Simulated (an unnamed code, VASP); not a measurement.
## Cross-check of YOs2 between VASP and the unnamed code

One calculation is typed for both programs; each brings its own data sets. How far apart do they land? The cell is taken from a series of runs on this material, whose earlier steps may have relaxed, scaled, displaced or heated it; both programs get it as it stands.

Main program and level: unnamed code; plane waves, with VASP 6.6.1 beside it; PBEsol.

## 1. The structure

The structure is hexagonal, space group P6_3/mmc (No. 194). The conventional cell has a = 5.242 Å, b = 5.242 Å, c = 8.844 Å, α = 90.00°, β = 90.00°, γ = 120.00°. Nearest to Y lie 12 Os at 3.08 to 3.15 Å and 4 Y at 3.24 to 3.27 Å. Nearest to Os lie 6 Os at 2.55 to 2.70 Å and 6 Y at 3.09 to 3.15 Å. Os has 6 Os at 2.70 Å and 6 Y at 3.08 Å nearest. Farther neighbours are not listed.

As a file:

```
Y Os
1.0
     5.24182    0.00000    0.00000
    -2.62091    4.53955    0.00000
     0.00000    0.00000    8.84408
Y Os
4 8
Cartesian
  0.0000 3.0264 3.8445
  2.6209 1.5132 4.9996
  2.6209 1.5132 8.2666
  0.0000 3.0264 0.5775
  0.0000 1.5522 6.6331
  -1.2766 3.7634 6.6331
  1.3443 0.7761 2.2110
  2.6209 2.9873 2.2110
  1.2766 3.7634 6.6331
  2.6209 4.5395 0.0000
  3.8975 0.7761 2.2110
  2.6209 4.5395 4.4220
```

## 2. VASP: relaxation of cell and atoms, PBEsol

The relaxed volume is the usual yardstick between codes: in a stiff, nearly cubic crystal its relative difference is about their pressure difference at one cell divided by the bulk modulus.

Lines of VASP's logs that name or quote its potential files are left out.

Input file INCAR:

```
SYSTEM = YOs2
PREC = Accurate
ENCUT = 600
EDIFF = 1E-07
NELM = 120
ISMEAR = 1
SIGMA = 0.2
LREAL = .FALSE.
ALGO = Normal
GGA = PS
NBANDS = 66
LASPH = .TRUE.
LORBIT = 11
LWAVE = .FALSE.
LCHARG = .FALSE.
ISIF = 3
IBRION = 2
NSW = 80
EDIFFG = -0.005
GGA_COMPAT = .FALSE.
NELMIN = 4
KPAR = 2
```

Input file POSCAR:

```
YOs2
1.0
    5.2418210000      0.0000000000      0.0000000000
   -2.6209100000      4.5395500000      0.0000000000
    0.0000000000      0.0000000000      8.8440790000
Y Os
4 8
Direct
    0.3333333163      0.6666666031      0.4346999840
    0.6666666497      0.3333332697      0.5653000160
    0.6666666497      0.3333332697      0.9346999840
    0.3333333163      0.6666666031      0.0653000160
    0.1709687727      0.3419375157      0.7500000000
    0.1709687727      0.8290311467      0.7500000000
    0.3419375623      0.1709687261      0.2500000000
    0.8290311933      0.6580623570      0.2500000000
    0.6580624036      0.8290311467      0.7500000000
    0.9999999830      0.9999999364      0.0000000000
    0.8290311933      0.1709687261      0.2500000000
    0.9999999830      0.9999999364      0.5000000000
```

Input file KPOINTS:

```
Automatic mesh
0
Gamma
6 6 3
0 0 0
```

PAW data sets: Y_sv and Os (PBE family, release 64).

On the command line:

```bash
mpirun -np 2 vasp_std
```

Numbers of over 12 decimals in the logs are rounded to 6 here.

What it wrote:

```text
[banner, memory and clock lines left out]
running    2 mpi-ranks, on    1 nodes
 distrk:  each k-point on    1 cores,    2 groups
 distr:  one band on    1 cores,    1 groups

 POSCAR found type information on POSCAR Y Os
 POSCAR found :  2 types and      12 ions
|                                                                             |
|               ----> ADVICE to this user running VASP <----                  |
|                                                                             |
|     You enforced a specific xc type in the INCAR file but a different       |
|     [... a line on the potential file left out ...]
|     I HOPE YOU KNOW WHAT YOU ARE DOING!                                     |
|                                                                             |

 LDA part: xc-table for (Slater+PW92), standard interpolation
 POSCAR, INCAR and KPOINTS ok, starting setup
 FFT: planning ... GRIDC
 FFT: planning ... GRID_SOFT
 FFT: planning ... GRID
 WAVECAR not read
 entering main loop
       N       E                     dE             d eps       ncg     rms          rms(c)
DAV:   1     0.904515278938E+03    0.90452E+03   -0.55461E+04  1856   0.180E+03
DAV:   2    -0.224673044338E+02   -0.92698E+03   -0.89482E+03  1856   0.574E+02
DAV:   3    -0.125537407499E+03   -0.10307E+03   -0.96891E+02  2838   0.123E+02
DAV:   4    -0.135659703834E+03   -0.10122E+02   -0.99167E+01  2880   0.337E+01
DAV:   5    -0.136128523443E+03   -0.46882E+00   -0.46610E+00  2728   0.669E+00    0.101E+02
DAV:   6    -0.130549941645E+03    0.55786E+01   -0.21847E+01  2832   0.156E+01    0.405E+01
DAV:   7    -0.130101098486E+03    0.44884E+00   -0.14396E+01  2734   0.151E+01    0.299E+01
DAV:   8    -0.128888718726E+03    0.12124E+01   -0.71305E+00  3176   0.129E+01    0.144E+01
DAV:   9    -0.128739007220E+03    0.14971E+00   -0.14246E+00  2896   0.504E+00    0.564E+00
DAV:  10    -0.128702163777E+03    0.36843E-01   -0.26732E-01  2848   0.274E+00    0.105E+00
DAV:  11    -0.128699294985E+03    0.28688E-02   -0.23476E-02  2784   0.843E-01    0.315E-01
DAV:  12    -0.128699324468E+03   -0.29483E-04   -0.21459E-03  2712   0.182E-01    0.128E-01
DAV:  13    -0.128699285256E+03    0.39212E-04   -0.40676E-04  2888   0.105E-01    0.116E-01
DAV:  14    -0.128699284576E+03    0.68027E-06   -0.11670E-04  2672   0.498E-02    0.192E-02
DAV:  15    -0.128699281552E+03    0.30238E-05   -0.89414E-06  2768   0.164E-02    0.119E-02
DAV:  16    -0.128699280978E+03    0.57437E-06   -0.30533E-06  2528   0.637E-03    0.181E-03
DAV:  17    -0.128699281163E+03   -0.18513E-06   -0.15296E-07  1304   0.188E-03    0.216E-03
DAV:  18    -0.128699281123E+03    0.39770E-07   -0.51893E-08  1224   0.102E-03
   1 F= -.12869928E+03 E0= -.12868673E+03  d E =-.128699E+03
[...]
2 F= -.12870013E+03 E0= -.12868744E+03  d E =-.847904E-03
[...]
3 F= -.12870013E+03 E0= -.12868744E+03  d E =-.848199E-03
[...]
4 F= -.12870038E+03 E0= -.12868766E+03  d E =-.247476E-03
[...]
5 F= -.12870046E+03 E0= -.12868774E+03  d E =-.328828E-03
 curvature:  -0.47 expect dE=-0.226E-03 dE for cont linesearch -0.295E-07
 trial: gam= 0.39750 g(F)=  0.114E-03 g(S)=  0.364E-03 ort = 0.113E-04 (trialstep = 0.772E+00)
 search vector abs. value=  0.813E-03
 bond charge predicted
       N       E                     dE             d eps       ncg     rms          rms(c)
DAV:   1    -0.128701612659E+03   -0.11546E-02   -0.68338E-02  1848   0.107E+00    0.261E-01
DAV:   2    -0.128700890032E+03    0.72263E-03   -0.21494E-03  2436   0.236E-01    0.110E-01
DAV:   3    -0.128700703346E+03    0.18669E-03   -0.53619E-04  2790   0.109E-01    0.626E-02
DAV:   4    -0.128700667073E+03    0.36272E-04   -0.51351E-04  3054   0.110E-01    0.635E-02
DAV:   5    -0.128700622971E+03    0.44102E-04   -0.13728E-04  3070   0.576E-02    0.281E-02
DAV:   6    -0.128700624838E+03   -0.18665E-05   -0.12658E-05  2584   0.133E-02    0.156E-02
DAV:   7    -0.128700625904E+03   -0.10666E-05   -0.40088E-06  2754   0.849E-03    0.670E-03
DAV:   8    -0.128700625657E+03    0.24717E-06   -0.57584E-07  2278   0.370E-03    0.184E-03
DAV:   9    -0.128700625725E+03   -0.68067E-07   -0.57356E-08  1080   0.129E-03
   6 F= -.12870063E+03 E0= -.12868795E+03  d E =-.167576E-03
 trial-energy change:   -0.000168  1 .order   -0.000164   -0.000373    0.000044
 step:   0.6939(harm=  0.6906)  dis= 0.00017  next Energy=  -128.700628 (dE=-0.170E-03)
 reached required accuracy - stopping structural energy minimisation
```

OUTCAR, selected parts (step 2):

```text
ion  position               nearest neighbor table
   1  0.333  0.667  0.435-  12 3.08  12 3.08  12 3.08   7 3.09   7 3.09   8 3.09   8 3.09  11 3.09
                            11 3.09   6 3.15   5 3.15   9 3.15   2 3.24   2 3.24   2 3.24   4 3.27
   2  0.667  0.333  0.565-  12 3.08  12 3.08  12 3.08   9 3.09   9 3.09   5 3.09   5 3.09   6 3.09
                             6 3.09  11 3.15   8 3.15   7 3.15   1 3.24   1 3.24   1 3.24   3 3.27
   3  0.667  0.333  0.935-  10 3.08  10 3.08  10 3.08   9 3.09   9 3.09   5 3.09   5 3.09   6 3.09
                             6 3.09  11 3.15   8 3.15   7 3.15   4 3.24   4 3.24   4 3.24   2 3.27
   4  0.333  0.667  0.065-  10 3.08  10 3.08  10 3.08   7 3.09   7 3.09   8 3.09   8 3.09  11 3.09
                            11 3.09   6 3.15   5 3.15   9 3.15   3 3.24   3 3.24   3 3.24   1 3.27
   5  0.171  0.342  0.750-   6 2.55   9 2.55   6 2.69   9 2.69  10 2.70  12 2.70   2 3.09   3 3.09
                             3 3.09   2 3.09   1 3.15   4 3.15
   6  0.171  0.829  0.750-   5 2.55   9 2.55   5 2.69   9 2.69  12 2.70  10 2.70   2 3.09   3 3.09
                             3 3.09   2 3.09   4 3.15   1 3.15
   7  0.342  0.171  0.250-  11 2.55   8 2.55  11 2.69   8 2.69  10 2.70  12 2.70   1 3.09   4 3.09
                             1 3.09   4 3.09   3 3.15   2 3.15
   8  0.829  0.658  0.250-  11 2.55   7 2.55  11 2.69   7 2.69  10 2.70  12 2.70   1 3.09   4 3.09
                             4 3.09   1 3.09   3 3.15   2 3.15
   9  0.658  0.829  0.750-   6 2.55   5 2.55   6 2.69   5 2.69  10 2.70  12 2.70   2 3.09   3 3.09
                             2 3.09   3 3.09   1 3.15   4 3.15
  10  1.000  1.000  0.000-   6 2.70  11 2.70   5 2.70   8 2.70   7 2.70   9 2.70   3 3.08   4 3.08
                             4 3.08   3 3.08   3 3.08   4 3.08
  11  0.829  0.171  0.250-   8 2.55   7 2.55   8 2.69   7 2.69  12 2.70  10 2.70   4 3.09   1 3.09
                             1 3.09   4 3.09   3 3.15   2 3.15
  12  1.000  1.000  0.500-   6 2.70  11 2.70   5 2.70   8 2.70   7 2.70   9 2.70   1 3.08   2 3.08
                             1 3.08   2 3.08   2 3.08   1 3.08

  LATTYP: Found a hexagonal cell.
 ALAT       =     5.2418210000
 C/A-ratio  =     1.6872149965

 Subroutine GETGRP returns: Found 24 space group operations
 (whereof 12 operations were pure point group operations)

The static configuration has the point symmetry D_3d.
 The point group associated with its full space group is D_6h.

 Found     14 irreducible k-points:

   k-points           NKPTS =     14   k-points in BZ     NKDIM =     14   number of bands    NBANDS=     66

   dimension x,y,z NGX =    42 NGY =   42 NGZ =   72
   dimension x,y,z NGXF=    84 NGYF=   84 NGZF=  144

   ENCUT  =  600.0 eV  44.10 Ry    6.64 a.u.  10.47 10.47 17.66*2*pi/ulx,y,z

   NELECT =     108.0000    total number of electrons

 k-points in reciprocal lattice and weights: Automatic mesh
   0.00000000  0.00000000  0.00000000       0.009
   0.16666667  0.00000000  0.00000000       0.056
   0.33333333  0.00000000  0.00000000       0.056
   0.50000000  0.00000000  0.00000000       0.028
   0.16666667  0.16666667  0.00000000       0.056
   0.33333333  0.16666667  0.00000000       0.111
   0.33333333  0.33333333  0.00000000       0.019
   0.00000000  0.00000000  0.33333333       0.019
   0.16666667  0.00000000  0.33333333       0.111
[...]
0.33333333  0.16666667  0.33333333       0.222
   0.33333333  0.33333333  0.33333333       0.037

 average (electrostatic) potential at core
       1 -32.7981       2 -32.7981       3 -32.7981       4 -32.7981       5 -45.2832
       6 -45.2832       7 -45.2832       8 -45.2832       9 -45.2832      10 -45.0491
      11 -45.2832      12 -45.0491

 E-fermi :   6.6235

 k-point     1 :       0.0000    0.0000    0.0000
  band No.  band energies     occupation
    ...
     48       6.4952      1.87535
     49       6.4952      1.87534
     50       6.6403      0.85845
     51       6.6403      0.85844
     52       6.6645      0.66091
     53       6.7198      0.28034
     54       6.7807      0.02717
     55       6.7807      0.02717
     56       6.8104     -0.03387
     57       7.0410     -0.01192
    ...

 k-point     2 :       0.1667    0.0000    0.0000
  band No.  band energies     occupation
    ...
     49       6.1503      2.00413
     50       6.3301      2.05817
     51       6.3315      2.05880
     52       6.6814      0.53218
     53       6.6850      0.50583
     54       6.8423     -0.06465
     55       6.9908     -0.02613
     56       6.9958     -0.02435
     57       7.0817     -0.00560
     58       7.2305     -0.00015
    ...

 k-point     3 :       0.3333    0.0000    0.0000
  band No.  band energies     occupation
    ...
     48       5.0054      2.00000
     49       5.1958      2.00000
     50       5.4322      2.00000
     51       5.9400      2.00001
     52       6.4471      2.01627
     53       6.7472      0.14376
     54       6.9690     -0.03474
     55       6.9770     -0.03140
     56       7.0096     -0.01988
     57       7.0111     -0.01945
    ...

  Total        0.0075503      0.0075503      0.0355988      0.0000000      0.0000000      0.0000000
  in kB        0.0575081      0.0575081      0.2711448      0.0000000      0.0000000      0.0000000
  external PRESSURE =       0.1287203 kB  Pullay stress =       0.0000000 kB

  energy-cutoff  :      600.00
  volume of cell :      210.35
      direct lattice vectors                 reciprocal lattice vectors
     5.249161830  0.000000001 -0.000000000     0.190506605  0.109989022  0.000000000
    -2.624580414  4.545907344 -0.000000000    -0.000000000  0.219978087  0.000000000
     0.000000000 -0.000000000  8.815231791    -0.000000000  0.000000000  0.113440012

 POSITION                                       TOTAL-FORCE (eV/Angst)
 -----------------------------------------------------------------------------------
      0.00000      3.03060      3.83262        -0.000000      0.000000      0.001012
      2.62458      1.51530      4.98261        -0.000000     -0.000000     -0.001012
      2.62458      1.51530      8.24024        -0.000000     -0.000000      0.001012
      0.00000      3.03060      0.57499        -0.000000      0.000000     -0.001012
      0.00000      1.55828      6.61142         0.000000      0.003537     -0.000000
     -1.27507      3.76677      6.61142         0.003063     -0.001768      0.000000
      1.34951      0.77914      2.20381         0.003063      0.001768     -0.000000
      2.62458      2.98763      2.20381        -0.000000     -0.003537      0.000000
      1.27507      3.76677      6.61142        -0.003063     -0.001768      0.000000
      2.62458      4.54591      8.81523        -0.000000     -0.000000      0.000000
      3.89966      0.77914      2.20381        -0.003063      0.001768     -0.000000
      2.62458      4.54591      4.40762        -0.000000      0.000000      0.000000
 -----------------------------------------------------------------------------------
    total drift:                               -0.000222      0.000733     -0.000013

  FREE ENERGIE OF THE ION-ELECTRON SYSTEM (eV)
  ---------------------------------------------------
  free  energy   TOTEN  =      -128.7006257252 eV

  energy  without entropy=     -128.6626049756  energy(sigma->0) =     -128.68795214

 reached required accuracy - stopping structural energy minimisation

 total charge
# of ion       s       p       d       f       tot
--------------------------------------------------
    1        2.240   6.507   1.131   0.061   9.940
    2        2.240   6.507   1.131   0.061   9.940
    3        2.240   6.507   1.131   0.061   9.940
    4        2.240   6.507   1.131   0.061   9.940
    5        0.720   0.646   6.010   0.000   7.376
    6        0.720   0.646   6.010   0.000   7.376
    7        0.720   0.646   6.010   0.000   7.376
    8        0.720   0.646   6.010   0.000   7.376
    9        0.720   0.646   6.010   0.000   7.376
   10        0.681   0.624   5.997   0.000   7.303
   11        0.720   0.646   6.010   0.000   7.376
   12        0.681   0.624   5.997   0.000   7.303
--------------------------------------------------
tot         14.641  31.155  52.579   0.245  98.620

[... 3 further parts left out ...]
```

CONTCAR:

```
YOs2
   1.00000000000000
     5.2491618298547476    0.0000000008088817   -0.0000000000000000
    -2.6245804135266435    4.5459073441122815   -0.0000000000000000
     0.0000000000000000   -0.0000000000000000    8.8152317911059122
  Y               Os
     4     8
Direct
     0.3333333162999992    0.6666666030999977    0.4347726306283896
     0.6666666496999980    0.3333332696999989    0.5652273693716102
     0.6666666496999980    0.3333332696999989    0.9347726306283898
     0.3333333162999992    0.6666666030999977    0.0652273693716103
     0.1713932544586707    0.3427864792173467    0.7500000000000000
     0.1713932544586713    0.8286066649413240    0.7500000000000000
     0.3427865258173381    0.1713932078586704    0.2500000000000000
     0.8286067115413266    0.6572133934826552    0.2500000000000000
     0.6572134400826574    0.8286066649413263    0.7500000000000000
     0.9999999830000021    0.9999999364000018    1.0000000000000000
     0.8286067115413259    0.1713932078586728    0.2500000000000000
     0.9999999830000021    0.9999999364000018    0.5000000000000000
```

The run keeps the 24 symmetry operations of its start, so it cannot find a distortion of lower symmetry.

[end of part 1 of 2]

[Lines on the potential files, build, host, timing and source positions are cut from VASP's logs without a mark.]

[Logs are printed without paths, hosts, clocks, repeated set-up lines and the standing remarks that a program may print on its own settings, such as how far it seeks lower states.]

[Hosts, paths, dates, database ids (printed as entryN), source tags and the programs' standing remarks are cut or masked in the printed files.]

[VASP runs that did not converge can be left out without a line of their own.]
